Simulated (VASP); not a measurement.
# CsLiH4N2 (P6_222) in VASP: electric field gradients with PBE

Aim: the electric field gradients of CsLiH4N2 with PBE.

Program: VASP 6.6.1. These are calculated values, not measurements. Logs are shortened: lines on timing, memory, paths and dates and some standing lists are left out, and cuts for length are marked.

**1. The cell of the first run**

The structure is hexagonal, space group P6_222 (No. 180). Conventional cell: a = 6.503 Å, b = 6.503 Å, c = 8.511 Å, α = 90.00°, β = 90.00°, γ = 120.00°. Within 4.6 Å of Cs (site symmetry 222) lie 20 H at 3.40 to 4.56 Å and 10 N at 3.49 to 4.05 Å and 4 Li at 3.55 Å and 4 Cs at 4.32 Å. Li (site symmetry 222) has 4 N at 2.13 Å and 8 H at 2.55 to 2.95 Å and 2 Li at 2.84 Å within 3.0 Å. Within 1.4 Å of H (site symmetry 1) lie 1 N at 1.03 Å. Within 1.4 Å of N (site symmetry 2) lie 2 H at 1.03 Å.

**2. Electric field gradients, PBE**

Input file INCAR:

```
PREC = Accurate ; ENCUT = 520
EDIFF = 1E-8 ; ISMEAR = 0
SIGMA = 0.01 ; LREAL = Auto
LASPH = T ; NELM = 100
ALGO = Fast ; ISIF = 2
LWAVE = F ; LCHARG = F
GGA = PE ; LEFG = T
NBANDS = 57
```

Input file KPOINTS:

```
Automatic mesh
0
Gamma
  4 4 3
```

Input file POSCAR:

```
CsLiH4N2
1.0
    6.5027543644      0.0000000000      0.0000000000
   -3.2513771822      5.6315504741      0.0000000000
    0.0000000000      0.0000000000      8.5107590000
Cs Li H N
3 3 12 6
Direct
    0.5000000000      0.0000000000      0.5000000000
    0.0000000000      0.5000000000      0.1666666667
    0.5000000000      0.5000000000      0.8333333333
    0.0000000000      0.0000000000      0.0000000000
    0.0000000000      0.0000000000      0.6666666667
    0.0000000000      0.0000000000      0.3333333333
    0.0881710000      0.6941200000      0.7880106700
    0.3058800000      0.3940510000      0.4546773367
    0.6059490000      0.9118290000      0.1213440033
    0.9118290000      0.3058800000      0.7880106700
    0.6941200000      0.6059490000      0.4546773367
    0.3940510000      0.0881710000      0.1213440033
    0.3940510000      0.3058800000      0.2119893300
    0.9118290000      0.6059490000      0.5453226633
    0.6941200000      0.0881710000      0.8786559967
    0.6059490000      0.6941200000      0.2119893300
    0.0881710000      0.3940510000      0.5453226633
    0.3058800000      0.9118290000      0.8786559967
    0.8593980000      0.7187960000      0.5000000000
    0.2812040000      0.1406020000      0.1666666667
    0.8593980000      0.1406020000      0.8333333333
    0.1406020000      0.2812040000      0.5000000000
    0.7187960000      0.8593980000      0.1666666667
    0.1406020000      0.8593980000      0.8333333333
```

Potentials or basis: VASP PAW PBE potentials, release 64 (Cs_sv, Li_sv, H, N).

The run is started by

```
> cat potpaw_PBE.64/Cs_sv/POTCAR potpaw_PBE.64/Li_sv/POTCAR potpaw_PBE.64/H/POTCAR potpaw_PBE.64/N/POTCAR > POTCAR
> mpirun -np 1 vasp_std > vasp.out
```

OUTCAR:

```text
PREC = Accurate
   ENCUT = 520
   EDIFF = 1E-8
   ISMEAR = 0
   LREAL = Auto
   LASPH = T
   NELM = 100
   ISIF = 2
   GGA = PE

 ion  position               nearest neighbor table
   1  0.500  0.000  0.500-
   2  0.000  0.500  0.167-
   3  0.500  0.500  0.833-
   4  0.000  0.000  0.000-  20 2.13  21 2.13  23 2.13  24 2.13
   5  0.000  0.000  0.667-  21 2.13  24 2.13  22 2.13  19 2.13
   6  0.000  0.000  0.333-  20 2.13  23 2.13  22 2.13  19 2.13
   7  0.088  0.694  0.788-  24 1.03
   8  0.306  0.394  0.455-  22 1.03
   9  0.606  0.912  0.121-  23 1.03
  10  0.912  0.306  0.788-  21 1.03
  11  0.694  0.606  0.455-  19 1.03
  12  0.394  0.088  0.121-  20 1.03
  13  0.394  0.306  0.212-  20 1.03
  14  0.912  0.606  0.545-  19 1.03
  15  0.694  0.088  0.879-  21 1.03
  16  0.606  0.694  0.212-  23 1.03
  17  0.088  0.394  0.545-  22 1.03
  18  0.306  0.912  0.879-  24 1.03
  19  0.859  0.719  0.500-  14 1.03  11 1.03   5 2.13   6 2.13
  20  0.281  0.141  0.167-  13 1.03  12 1.03   6 2.13   4 2.13
  21  0.859  0.141  0.833-  10 1.03  15 1.03   5 2.13   4 2.13
  22  0.141  0.281  0.500-  17 1.03   8 1.03   5 2.13   6 2.13
  23  0.719  0.859  0.167-  16 1.03   9 1.03   6 2.13   4 2.13
  24  0.141  0.859  0.833-   7 1.03  18 1.03   5 2.13   4 2.13

  LATTYP: Found a hexagonal cell.
 ALAT       =     6.5027543644
 C/A-ratio  =     1.3087929396

  Lattice vectors:

 A1 = (   6.5027543644,   0.0000000000,   0.0000000000)
 A2 = (  -3.2513771822,   5.6315504741,   0.0000000000)
 A3 = (   0.0000000000,   0.0000000000,   8.5107590000)

Analysis of symmetry for initial positions (statically):
=====================================================================
 Subroutine PRICEL returns:
 Original cell was already a primitive cell.

 Routine SETGRP: Setting up the symmetry group for a
 hexagonal supercell.

 Subroutine GETGRP returns: Found 12 space group operations
 (whereof  4 operations were pure point group operations)
 out of a pool of 24 trial point group operations.

The static configuration has the point symmetry D_2 .
 The point group associated with its full space group is D_6 .

Analysis of symmetry for dynamics (positions and initial velocities):
=====================================================================
 Subroutine PRICEL returns:
 Original cell was already a primitive cell.

 Routine SETGRP: Setting up the symmetry group for a
 hexagonal supercell.

 Subroutine GETGRP returns: Found 12 space group operations
 (whereof  4 operations were pure point group operations)
 out of a pool of 24 trial point group operations.

The dynamic configuration has the point symmetry D_2 .
 The point group associated with its full space group is D_6 .

 Subroutine INISYM returns: Found 12 space group operations
 (whereof  4 operations are pure point group operations),
 and found     1 'primitive' translations

----------------------------------------------------------------------------------------

                                     Primitive cell

  volume of cell :     311.6690

  direct lattice vectors                    reciprocal lattice vectors
     6.502754364  0.000000000  0.000000000     0.153780989  0.088785496  0.000000000
    -3.251377182  5.631550474  0.000000000     0.000000000  0.177570991  0.000000000
     0.000000000  0.000000000  8.510759000     0.000000000  0.000000000  0.117498334

  length of vectors
     6.502754364  6.502754364  8.510759000     0.177570991  0.177570991  0.117498334

  position of ions in fractional coordinates (direct lattice)
[... 104 lines left out ...]
   ENCUT  =  520.0 eV  38.22 Ry    6.18 a.u.  12.09 12.09 15.82*2*pi/ulx,y,z
   NELM   =    100;   NELMIN=  2; NELMDL= -5     # of ELM steps
   EDIFF  = 0.1E-07   stopping-criterion for ELM
   LREAL  =      T    real-space projection
   EDIFFG = 0.1E-06   stopping-criterion for IOM
   NSW    =      0    number of steps for IOM
   IBRION =     -1    ionic relax: 0-MD 1-quasi-New 2-CG
   NFREE  =      0    steps in history (QN), initial steepest desc. (CG)
   ISIF   =      2    stress and relaxation
   ISYM   =      2    0-nonsym 1-usesym 2-fastsym
   POTIM  = 0.5000    time-step for ionic-motion
   TEBEG  =    0.0;   TEEND  =   0.0 temperature during run
   PSTRESS=    0.0 pullay stress
   NELECT =      78.0000    total number of electrons
   NUPDOWN=      -1.0000    fix difference up-down
   EMIN   =  10.00;   EMAX   =-10.00  energy-range for DOS
   EFERMI =   0.00;   METHOD = LEGACY
   ISMEAR =     0;   SIGMA  =   0.01  broadening in eV -4-tet -1-fermi 0-gaus
   EFERMI_NEDOS =   21; number of points for ismear=-14 and -15
   IALGO  =     68    algorithm
   IMIX   =      4    mixing-type and parameters
     AMIX     =   0.40;   BMIX     =  1.00
     AMIX_MAG =   1.60;   BMIX_MAG =  1.00
  volume/ion in A,a.u.               =      12.99        87.64
  Fermi-wavevector in a.u.,A,eV,Ry     =   1.031672  1.949578 14.481334  1.064348
  Thomas-Fermi vector in A             =   2.165832
   LORBIT       =      0    0 simple, 1 ext, 2 COOP (PROOUT), +10 PAW based schemes
   GGA     = PE    functional components
   LHFCALC =     F    Hartree Fock is set to
   AEXX    =    0.0000 exact exchange contribution
   IVDW    =     0    specifies the selected vdW correction
   LEPSILON=     F    determine dielectric tensor
   LRPA    =     F    only Hartree local field effects (RPA)
 non-spin polarized calculation
 RMM-DIIS sequential band-by-band and
 Gauss-broadening in eV      SIGMA  =   0.01
  energy-cutoff  :      520.00
  volume of cell :      311.67
 maximum number of plane-waves:      8412
   NGX = 25   NGY = 25   NGZ = 31

 number of electron      78.0000008 magnetization

 Free energy of the ion-electron system (eV)
  ---------------------------------------------------
  ext. energy  EPLUGINS =         0.00000000
  ---------------------------------------------------
  free energy    TOTEN  =      -109.40561549 eV

  energy without entropy =     -109.40561549  energy(sigma->0) =     -109.40561549

 E-fermi :   0.7176     XC(G=0):  -8.1002

 val. band max:        0.5435009074   @ k =   0.5000   0.0000   0.0000
 cond. band min:       2.5550042392   @ k =   0.0000   0.0000   0.0000
 fundamental gap:      2.0115033318
 Fermi energy:         0.7175879333

 k-point     1 :       0.0000    0.0000    0.0000
  band No.  band energies     occupation
      1     -42.6269      2.00000
      2     -42.6147      2.00000
      3     -42.6147      2.00000
      4     -20.8770      2.00000
      5     -20.8081      2.00000
      6     -20.8081      2.00000
[... 421 lines left out ...]
     50       6.2857      0.00000
     51       6.6948      0.00000
 [bands above 51 left out]

------------------------ aborting loop because EDIFF is reached ----------------------------------------

  FORCE on cell =-STRESS in cart. coord.  units (eV):
  Direction    XX          YY          ZZ          XY          YZ          ZX
  --------------------------------------------------------------------------------------
  -------------------------------------------------------------------------------------
  Total       -0.2728343     -0.2728343     -0.9145952     -0.0000000      0.0000000      0.0000000
  in kB       -1.4025421     -1.4025421     -4.7016024     -0.0000000      0.0000000      0.0000000
  external PRESSURE =      -2.5022288 kB  Pullay stress =       0.0000000 kB

 VOLUME and BASIS-vectors are now :
 -----------------------------------------------------------------------------
  energy-cutoff  :      520.00
  volume of cell :      311.67
      direct lattice vectors                 reciprocal lattice vectors
     6.502754364  0.000000000  0.000000000     0.153780989  0.088785496  0.000000000
    -3.251377182  5.631550474  0.000000000     0.000000000  0.177570991  0.000000000
     0.000000000  0.000000000  8.510759000     0.000000000  0.000000000  0.117498334

 POSITION                                       TOTAL-FORCE (eV/Angst)
 -----------------------------------------------------------------------------------
      3.25138      0.00000      4.25538         0.000000     -0.000000     -0.000000
     -1.62569      2.81578      1.41846         0.000000     -0.000000      0.000000
      1.62569      2.81578      7.09230         0.000000     -0.000000      0.000000
      0.00000      0.00000      0.00000         0.000000     -0.000000     -0.000000
      0.00000      0.00000      5.67384         0.000000     -0.000000     -0.000000
      0.00000      0.00000      2.83692         0.000000     -0.000000     -0.000000
[... 16 lines left out ...]
      1.87993      4.83974      1.41846         0.087687      0.050626     -0.000000
     -1.87993      4.83974      7.09230        -0.087687      0.050626      0.000000
 -----------------------------------------------------------------------------------
    total drift:                                0.000000     -0.000000      0.000001

  FREE ENERGIE OF THE ION-ELECTRON SYSTEM (eV)
  ---------------------------------------------------
  free  energy   TOTEN  =      -109.4056154929 eV

  energy  without entropy=     -109.4056154929  energy(sigma->0) =     -109.40561549

 Electric field gradients (V/A^2)
---------------------------------------------------------------------
 ion       V_xx      V_yy      V_zz      V_xy      V_xz      V_yz
---------------------------------------------------------------------
   1     -64.751   103.855   -39.104     0.001    -0.000     0.000
   2      61.703   -22.599   -39.104    73.009     0.000    -0.000
   3      61.703   -22.599   -39.104   -73.008     0.000     0.000
   4      -0.263     1.200    -0.937    -0.008    -0.000     0.000
   5       0.838     0.092    -0.930     0.629     0.000     0.000
   6       0.838     0.092    -0.930    -0.646     0.000     0.000
[... 16 lines left out ...]
  23      14.829    28.803   -43.632   -12.103    27.065   -46.878
  24      14.829    28.804   -43.633    12.103    27.065    46.878
---------------------------------------------------------------------

 Electric field gradients after diagonalization (V/A^2)
 (convention: |V_zz| > |V_xx| > |V_yy|)
----------------------------------------------------------------------
 ion       V_xx      V_yy      V_zz     asymmetry (V_yy - V_xx)/ V_zz
----------------------------------------------------------------------
   1     -64.751   -39.104   103.855       0.247
   2     -64.752   -39.104   103.855       0.247
   3     -64.750   -39.104   103.854       0.247
   4      -0.937    -0.263     1.200       0.562
   5      -0.930    -0.266     1.196       0.555
   6      -0.930    -0.281     1.211       0.536
[... 16 lines left out ...]
  23      63.214     7.841   -71.055       0.779
  24      63.215     7.841   -71.056       0.779
----------------------------------------------------------------------

           NMR quadrupolar parameters

 Cq : quadrupolar parameter    Cq=e*Q*V_zz/h
 eta: asymmetry parameters     (V_yy - V_xx)/ V_zz
 Q  : nuclear electric quadrupole moment in mb (millibarn)
----------------------------------------------------------------------
 ion       Cq(MHz)       eta       Q (mb)
----------------------------------------------------------------------
   1       0.251       0.247       1.000
   2       0.251       0.247       1.000
   3       0.251       0.247       1.000
   4       0.003       0.562       1.000
   5       0.003       0.555       1.000
   6       0.003       0.536       1.000
[... 16 lines left out ...]
  23      -0.172       0.779       1.000
  24      -0.172       0.779       1.000
----------------------------------------------------------------------
```

It took 4.8 min on 1 thread of AMD EPYC 9R45 (Zen 5), shared host; peak memory 0.39 GiB.

Results:

| Quantity | Value |
| --- | --- |
| Free energy | -109.4056 eV |
| Largest force | 0.110 eV/Å |
| Band gap on the k mesh | 2.01 eV (least direct gap 2.03 eV) |
| Largest electric field gradient by atom | Cs +103.9; Li +1.2; H +38.1; N -71.1 V/Å² |

Forces on the atoms (eV/Å):
```
Cs   0.000  0.000  0.000
Cs   0.000  0.000  0.000
Cs   0.000  0.000  0.000
Li   0.000  0.000  0.000
Li   0.000  0.000  0.000
Li   0.000  0.000  0.000
H    0.037 -0.070 -0.077
H    0.042  0.067 -0.077
H   -0.079  0.003 -0.077
H   -0.037  0.070 -0.077
H   -0.042 -0.067 -0.077
H    0.079 -0.003 -0.077
H    0.037  0.070  0.077
H    0.042 -0.067  0.077
H   -0.079 -0.003  0.077
H   -0.037 -0.070  0.077
H   -0.042  0.067  0.077
H    0.079  0.003  0.077
N    0.000  0.101  0.000
N   -0.088 -0.051  0.000
N    0.088 -0.051  0.000
N    0.000 -0.101  0.000
N    0.088  0.051  0.000
N   -0.088  0.051  0.000
```

Levels at points of the mesh, in eV from the valence-band top:
```tsv
k point	band 36	band 37	band 38	band 39	band 40	band 41	band 42	band 43
(0.00, 0.00, 0.00)	-0.44	-0.44	-0.29	-0.02	2.01	3.60	3.60	4.53
(0.50, 0.00, 0.00)	-0.63	-0.42	-0.36	0.00	3.32	3.74	3.79	4.03
```

Electric field gradients, principal values (V/Å²):
```csv
atom,least,middle,greatest (by size)
1 Cs,-39.104,-64.751,103.855
2 Cs,-39.104,-64.752,103.855
3 Cs,-39.104,-64.750,103.854
4 Li,-0.263,-0.937,1.200
5 Li,-0.266,-0.930,1.196
6 Li,-0.281,-0.930,1.211
7 H,-16.844,-21.262,38.106
8 H,-16.844,-21.263,38.107
9 H,-16.843,-21.264,38.106
10 H,-16.844,-21.262,38.106
11 H,-16.844,-21.263,38.107
12 H,-16.843,-21.264,38.106
13 H,-16.844,-21.263,38.107
14 H,-16.843,-21.263,38.106
15 H,-16.843,-21.263,38.106
16 H,-16.844,-21.263,38.107
17 H,-16.843,-21.263,38.106
18 H,-16.843,-21.263,38.106
19 N,7.842,63.215,-71.057
20 N,7.841,63.214,-71.055
21 N,7.841,63.215,-71.056
22 N,7.842,63.215,-71.057
23 N,7.841,63.214,-71.055
24 N,7.841,63.215,-71.056
```

Caveat: the cutoff is under 1.25 times the usual one of these potentials, so pressure, stress and relaxed cells hold a basis-set (Pulay) error; without QUAD_EFG the Cq values of the log hold for a quadrupole moment of 1 mb, not for the nuclei; spin-orbit coupling is left out, which moves the levels of the heavy elements; an odd mesh through Γ misses points on the zone boundary, where band edges can lie.
